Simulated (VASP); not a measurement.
# Rb3Na (R3) in VASP: single point with PBEsol

Aim: the single point of Rb3Na with PBEsol.

Program: VASP 6.6.1. These are calculated values, not measurements. Logs are shortened: lines on timing, memory, paths and dates and some standing lists are left out, and cuts for length are marked.

### 1 The cell of the first run

Symmetry: R3, No. 146, trigonal system. The conventional cell has a = 8.860 Å, b = 8.860 Å, c = 12.257 Å, α = 90.00°, β = 90.00°, γ = 120.00°. Rb (site symmetry 1) has 4 Na at 4.22 to 5.11 Å and 8 Rb at 4.44 to 5.04 Å within 5.5 Å. Within 5.5 Å of Na (site symmetry 3) lie 12 Rb at 4.22 to 5.11 Å.

### 2 Single point, PBEsol (strained and its atoms moved)

File INCAR:

```
PREC = Accurate
ENCUT = 520
EDIFF = 1E-7
ISMEAR = 0
SIGMA = 0.1
LREAL = F
LASPH = T
NELM = 100
ALGO = Normal
ISIF = 2
LWAVE = F
LCHARG = F
GGA = PS
NBANDS = 25
```

File KPOINTS:

```
Automatic mesh
0
Gamma
  6 6 6
```

File POSCAR:

```
Rb3Na
1.0
    6.5356051536     -0.2704239140      0.2704239140
   -0.2704239140      6.5356051536     -0.2704239140
    0.2704239140     -0.2704239140      6.5356051536
Rb Na
3 1
Direct
    0.0057950723      0.4675071690      0.4815309805
    0.4815309805     -0.0057950723      0.5324928310
    0.5324928310      0.5184690195      0.0057950723
   -0.0198188838      0.0198188838     -0.0198188838
```

Potentials or basis: VASP PAW PBE potentials, release 64 (Rb_sv, Na_pv).

On the command line:

```sh
cat potpaw_PBE.64/Rb_sv/POTCAR potpaw_PBE.64/Na_pv/POTCAR > POTCAR
mpirun -np 1 vasp_std > vasp.out
```

OUTCAR:

```text
PREC = Accurate
   ENCUT = 520
   EDIFF = 1E-7
   ISMEAR = 0
   LREAL = F
   LASPH = T
   NELM = 100
   ISIF = 2
   GGA = PS

 ion  position               nearest neighbor table
   1  0.006  0.468  0.482-   4 4.22   3 4.44   2 4.44   2 4.46   3 4.46   2 4.62   3 4.62   2 5.04
                             3 5.04
   2  0.482  0.994  0.532-   4 4.22   3 4.44   1 4.44   3 4.46   1 4.46   3 4.62   1 4.62   3 5.04
                             1 5.04
   3  0.532  0.518  0.006-   4 4.22   1 4.44   2 4.44   2 4.46   1 4.46   2 4.62   1 4.62   2 5.04
                             1 5.04
   4  0.980  0.020  0.980-   1 4.22   2 4.22   3 4.22

  LATTYP: Found a trigonal (rhomboedric) cell.
 ALAT       =     6.5467849293
 COS(alpha) =     0.0841778785

  Lattice vectors:

 A1 = (   0.2704239140,  -6.5356051536,   0.2704239140)
 A2 = (   6.5356051536,  -0.2704239140,   0.2704239140)
 A3 = (   0.2704239140,  -0.2704239140,   6.5356051536)

Analysis of symmetry for initial positions (statically):
=====================================================================
 Subroutine PRICEL returns:
 Original cell was already a primitive cell.

 Routine SETGRP: Setting up the symmetry group for a
 trigonal (rhombohedral) supercell.

 Subroutine GETGRP returns: Found  3 space group operations
 (whereof  3 operations were pure point group operations)
 out of a pool of 12 trial point group operations.

The static configuration has the point symmetry C_3 .

Analysis of symmetry for dynamics (positions and initial velocities):
=====================================================================
 Subroutine PRICEL returns:
 Original cell was already a primitive cell.

 Routine SETGRP: Setting up the symmetry group for a
 trigonal (rhombohedral) supercell.

 Subroutine GETGRP returns: Found  3 space group operations
 (whereof  3 operations were pure point group operations)
 out of a pool of 12 trial point group operations.

The dynamic configuration has the point symmetry C_3 .

 Subroutine INISYM returns: Found  3 space group operations
 (whereof  3 operations are pure point group operations),
 and found     1 'primitive' translations

----------------------------------------------------------------------------------------

                                     Primitive cell

  volume of cell :     277.7684

  direct lattice vectors                    reciprocal lattice vectors
     6.535605154 -0.270423914  0.270423914     0.153512780  0.006099522 -0.006099522
    -0.270423914  6.535605154 -0.270423914     0.006099522  0.153512780  0.006099522
     0.270423914 -0.270423914  6.535605154    -0.006099522  0.006099522  0.153512780

  length of vectors
     6.546784929  6.546784929  6.546784929     0.153754941  0.153754941  0.153754941

  position of ions in fractional coordinates (direct lattice)
     0.005795072  0.467507169  0.481530980
     0.481530980  0.994204928  0.532492831
     0.532492831  0.518469020  0.005795072
     0.980181116  0.019818884  0.980181116

  ion indices of the primitive-cell ions
   primitive index   ion index
                 1           1
                 2           2
                 3           3
                 4           4

----------------------------------------------------------------------------------------

 KPOINTS: Automatic mesh

Automatic generation of k-mesh.
 Grid dimensions read from file:
 generate k-points for:    6    6    6

 Generating k-lattice:

  Cartesian coordinates                     Fractional coordinates (reciprocal lattice)
     0.025585463  0.001016587 -0.001016587     0.166666667 -0.000000000  0.000000000
     0.001016587  0.025585463  0.001016587    -0.000000000  0.166666667  0.000000000
    -0.001016587  0.001016587  0.025585463     0.000000000  0.000000000  0.166666667

  Length of vectors
     0.025625823  0.025625823  0.025625823

  Shift w.r.t. Gamma in fractional coordinates (k-lattice)
     0.000000000  0.000000000  0.000000000

 Subroutine IBZKPT returns following result:
 ===========================================

 Found     40 irreducible k-points:

 Following reciprocal coordinates:
            Coordinates               Weight
  0.000000  0.000000  0.000000      1.000000
  0.166667 -0.000000  0.000000      6.000000
  0.333333 -0.000000  0.000000      6.000000
  0.500000  0.000000 -0.000000      3.000000
  0.166667  0.166667  0.000000      6.000000
  0.333333  0.166667  0.000000      6.000000
[... 16 lines left out ...]
  0.333333  0.333333  0.166667      6.000000
 -0.166667 -0.333333 -0.333333      6.000000
 [... further k-points ...]
   k-points           NKPTS =     40   k-points in BZ     NKDIM =     40   number of bands    NBANDS=     25
   number of dos      NEDOS =    301   number of ions     NIONS =      4
   total plane-waves  NPLWV = 125000
   dimension x,y,z NGX =    50 NGY =   50 NGZ =   50
   dimension x,y,z NGXF=   100 NGYF=  100 NGZF=  100
   ions per type =               3   1
   NGX,Y,Z   is equivalent  to a cutoff of  12.70, 12.70, 12.70 a.u.
   NGXF,Y,Z  is equivalent  to a cutoff of  25.39, 25.39, 25.39 a.u.
 SYSTEM =  unknown system
   PREC   = accura    normal or accurate (medium, high low for compatibility)
   ISTART =      0    job   : 0-new  1-cont  2-samecut
   ICHARG =      2    charge: 1-file 2-atom 10-const
   ISPIN  =      1    spin polarized calculation?
   LNONCOLLINEAR =      F non collinear calculations
   LSORBIT =      F    spin-orbit coupling
   LASPH  =      T    aspherical Exc in radial PAW
   ENCUT  =  520.0 eV  38.22 Ry    6.18 a.u.  12.17 12.17 12.17*2*pi/ulx,y,z
   NELM   =    100;   NELMIN=  2; NELMDL= -5     # of ELM steps
   EDIFF  = 0.1E-06   stopping-criterion for ELM
   LREAL  =      F    real-space projection
   EDIFFG = 0.1E-05   stopping-criterion for IOM
   NSW    =      0    number of steps for IOM
   IBRION =     -1    ionic relax: 0-MD 1-quasi-New 2-CG
   NFREE  =      0    steps in history (QN), initial steepest desc. (CG)
   ISIF   =      2    stress and relaxation
   ISYM   =      2    0-nonsym 1-usesym 2-fastsym
   POTIM  = 0.5000    time-step for ionic-motion
   TEBEG  =    0.0;   TEEND  =   0.0 temperature during run
   PSTRESS=    0.0 pullay stress
   NELECT =      34.0000    total number of electrons
   NUPDOWN=      -1.0000    fix difference up-down
   EMIN   =  10.00;   EMAX   =-10.00  energy-range for DOS
   EFERMI =   0.00;   METHOD = LEGACY
   ISMEAR =     0;   SIGMA  =   0.10  broadening in eV -4-tet -1-fermi 0-gaus
   EFERMI_NEDOS =   21; number of points for ismear=-14 and -15
   IALGO  =     38    algorithm
   IMIX   =      4    mixing-type and parameters
     AMIX     =   0.40;   BMIX     =  1.00
     AMIX_MAG =   1.60;   BMIX_MAG =  1.00
  volume/ion in A,a.u.               =      69.44       468.62
  Fermi-wavevector in a.u.,A,eV,Ry     =   0.812843  1.536051  8.989563  0.660714
  Thomas-Fermi vector in A             =   1.922460
   LORBIT       =      0    0 simple, 1 ext, 2 COOP (PROOUT), +10 PAW based schemes
   GGA     = PS    functional components
   LHFCALC =     F    Hartree Fock is set to
   AEXX    =    0.0000 exact exchange contribution
   IVDW    =     0    specifies the selected vdW correction
   LEPSILON=     F    determine dielectric tensor
   LRPA    =     F    only Hartree local field effects (RPA)
 non-spin polarized calculation
 Gauss-broadening in eV      SIGMA  =   0.10
  energy-cutoff  :      520.00
  volume of cell :      277.77
 maximum number of plane-waves:      7510
 NGX is ok and might be reduce to    50
   NGX = 25   NGY = 25   NGZ = 25

 number of electron      34.0000019 magnetization

 Free energy of the ion-electron system (eV)
  ---------------------------------------------------
  ext. energy  EPLUGINS =         0.00000000
  ---------------------------------------------------
  free energy    TOTEN  =        -4.28449097 eV

  energy without entropy =       -4.26822545  energy(sigma->0) =       -4.27635821

 E-fermi :   0.2219     XC(G=0):  -5.9444

 val. band max:        0.1885830745   @ k =   0.5000   0.5000   0.0000
 cond. band min:       0.2459434447   @ k =  -0.3333   0.3333  -0.0000
 fundamental gap:      0.0573603702
 Fermi energy:         0.2219113106

 k-point     1 :       0.0000    0.0000    0.0000
  band No.  band energies     occupation
      1     -28.5669      2.00000
      2     -28.5516      2.00000
      3     -28.5516      2.00000
      4     -24.8304      2.00000
      5     -24.8304      2.00000
      6     -24.8226      2.00000
[... 17 lines left out ...]
     24       2.4637      0.00000
     25       2.4637      0.00000

 k-point     2 :       0.1667   -0.0000    0.0000
  band No.  band energies     occupation
      1     -28.5660      2.00000
      2     -28.5527      2.00000
      3     -28.5514      2.00000
      4     -24.8304      2.00000
      5     -24.8304      2.00000
      6     -24.8226      2.00000
[... 17 lines left out ...]
     24       2.4406      0.00000
     25       2.5587      0.00000

 k-point     3 :       0.3333   -0.0000    0.0000
  band No.  band energies     occupation
      1     -28.5637      2.00000
      2     -28.5550      2.00000
      3     -28.5514      2.00000
      4     -24.8304      2.00000
      5     -24.8304      2.00000
      6     -24.8226      2.00000
[... 17 lines left out ...]
     24       2.6567      0.00000
     25       3.1001      0.00000

 k-point     4 :       0.5000    0.0000   -0.0000
  band No.  band energies     occupation
      1     -28.5618      2.00000
      2     -28.5569      2.00000
      3     -28.5514      2.00000
      4     -24.8304      2.00000
      5     -24.8304      2.00000
      6     -24.8226      2.00000
[... 17 lines left out ...]
     24       2.7664      0.00000
     25       2.8665      0.00000
[... 477 lines left out ...]
 k-point    22 :       0.1667    0.3333    0.1667
  band No.  band energies     occupation
      1     -28.5618      2.00000
      2     -28.5561      2.00000
      3     -28.5522      2.00000
      4     -24.8304      2.00000
      5     -24.8304      2.00000
      6     -24.8227      2.00000
[... 17 lines left out ...]
     24       2.6875      0.00000
     25       3.1366      0.00000

 k-point    23 :       0.3333    0.3333    0.1667
  band No.  band energies     occupation
      1     -28.5601      2.00000
      2     -28.5569      2.00000
      3     -28.5530      2.00000
      4     -24.8304      2.00000
      5     -24.8304      2.00000
      6     -24.8227      2.00000
[... 17 lines left out ...]
     24       3.0048      0.00000
     25       3.1264      0.00000

 k-point    24 :      -0.1667   -0.3333   -0.3333
  band No.  band energies     occupation
      1     -28.5601      2.00000
      2     -28.5569      2.00000
      3     -28.5530      2.00000
      4     -24.8304      2.00000
      5     -24.8304      2.00000
      6     -24.8227      2.00000
[... 17 lines left out ...]
     24       2.9747      0.00000
     25       3.1227      0.00000

 [... further k-points ...]

------------------------ aborting loop because EDIFF is reached ----------------------------------------

  FORCE on cell =-STRESS in cart. coord.  units (eV):
  Direction    XX          YY          ZZ          XY          YZ          ZX
  --------------------------------------------------------------------------------------
  -------------------------------------------------------------------------------------
  Total        0.3582349      0.3582349      0.3582349      0.4031078      0.4031078     -0.4031078
  in kB        2.0663104      2.0663104      2.0663104      2.3251387      2.3251387     -2.3251387
  external PRESSURE =       2.0663104 kB  Pullay stress =       0.0000000 kB

 VOLUME and BASIS-vectors are now :
 -----------------------------------------------------------------------------
  energy-cutoff  :      520.00
  volume of cell :      277.77
      direct lattice vectors                 reciprocal lattice vectors
     6.535605154 -0.270423914  0.270423914     0.153512780  0.006099522 -0.006099522
    -0.270423914  6.535605154 -0.270423914     0.006099522  0.153512780  0.006099522
     0.270423914 -0.270423914  6.535605154    -0.006099522  0.006099522  0.153512780

 POSITION                                       TOTAL-FORCE (eV/Angst)
 -----------------------------------------------------------------------------------
      0.04167      2.92366      3.02224         0.003986      0.058007      0.022477
      3.02224      6.22351      3.34152         0.022477     -0.003986     -0.058007
      3.34152      3.24294      0.04167        -0.058007     -0.022477      0.003986
      6.66578     -0.40060      6.66578         0.031544     -0.031544      0.031544
 -----------------------------------------------------------------------------------
    total drift:                               -0.000049      0.000049     -0.000049

  FREE ENERGIE OF THE ION-ELECTRON SYSTEM (eV)
  ---------------------------------------------------
  free  energy   TOTEN  =        -4.2844909704 eV

  energy  without entropy=       -4.2682254452  energy(sigma->0) =       -4.27635821
```

Run time: 2.8 min. Hardware: 1 thread of Intel Xeon Platinum 8559C (Emerald Rapids), shared host; peak memory 0.47 GiB.

What came out:

```
Free energy            : -4.2845 eV
Pressure               : 0.2 GPa
Largest force          : 0.062 eV/Å
Band gap on the k mesh : zero (bands 17 and 18 overlap by 0.47 eV)
```

Forces on the atoms (eV/Å):
```
Rb   0.004  0.058  0.022
Rb   0.022 -0.004 -0.058
Rb  -0.058 -0.022  0.004
Na   0.032 -0.032  0.032
```

Caveat: the cell differs from its parent crystal (strained and its atoms moved); the PAW data sets were made with another functional, which shifts forces and pressure a little.

The gap in the log of VASP goes by the Fermi energy; the results here count the filled bands.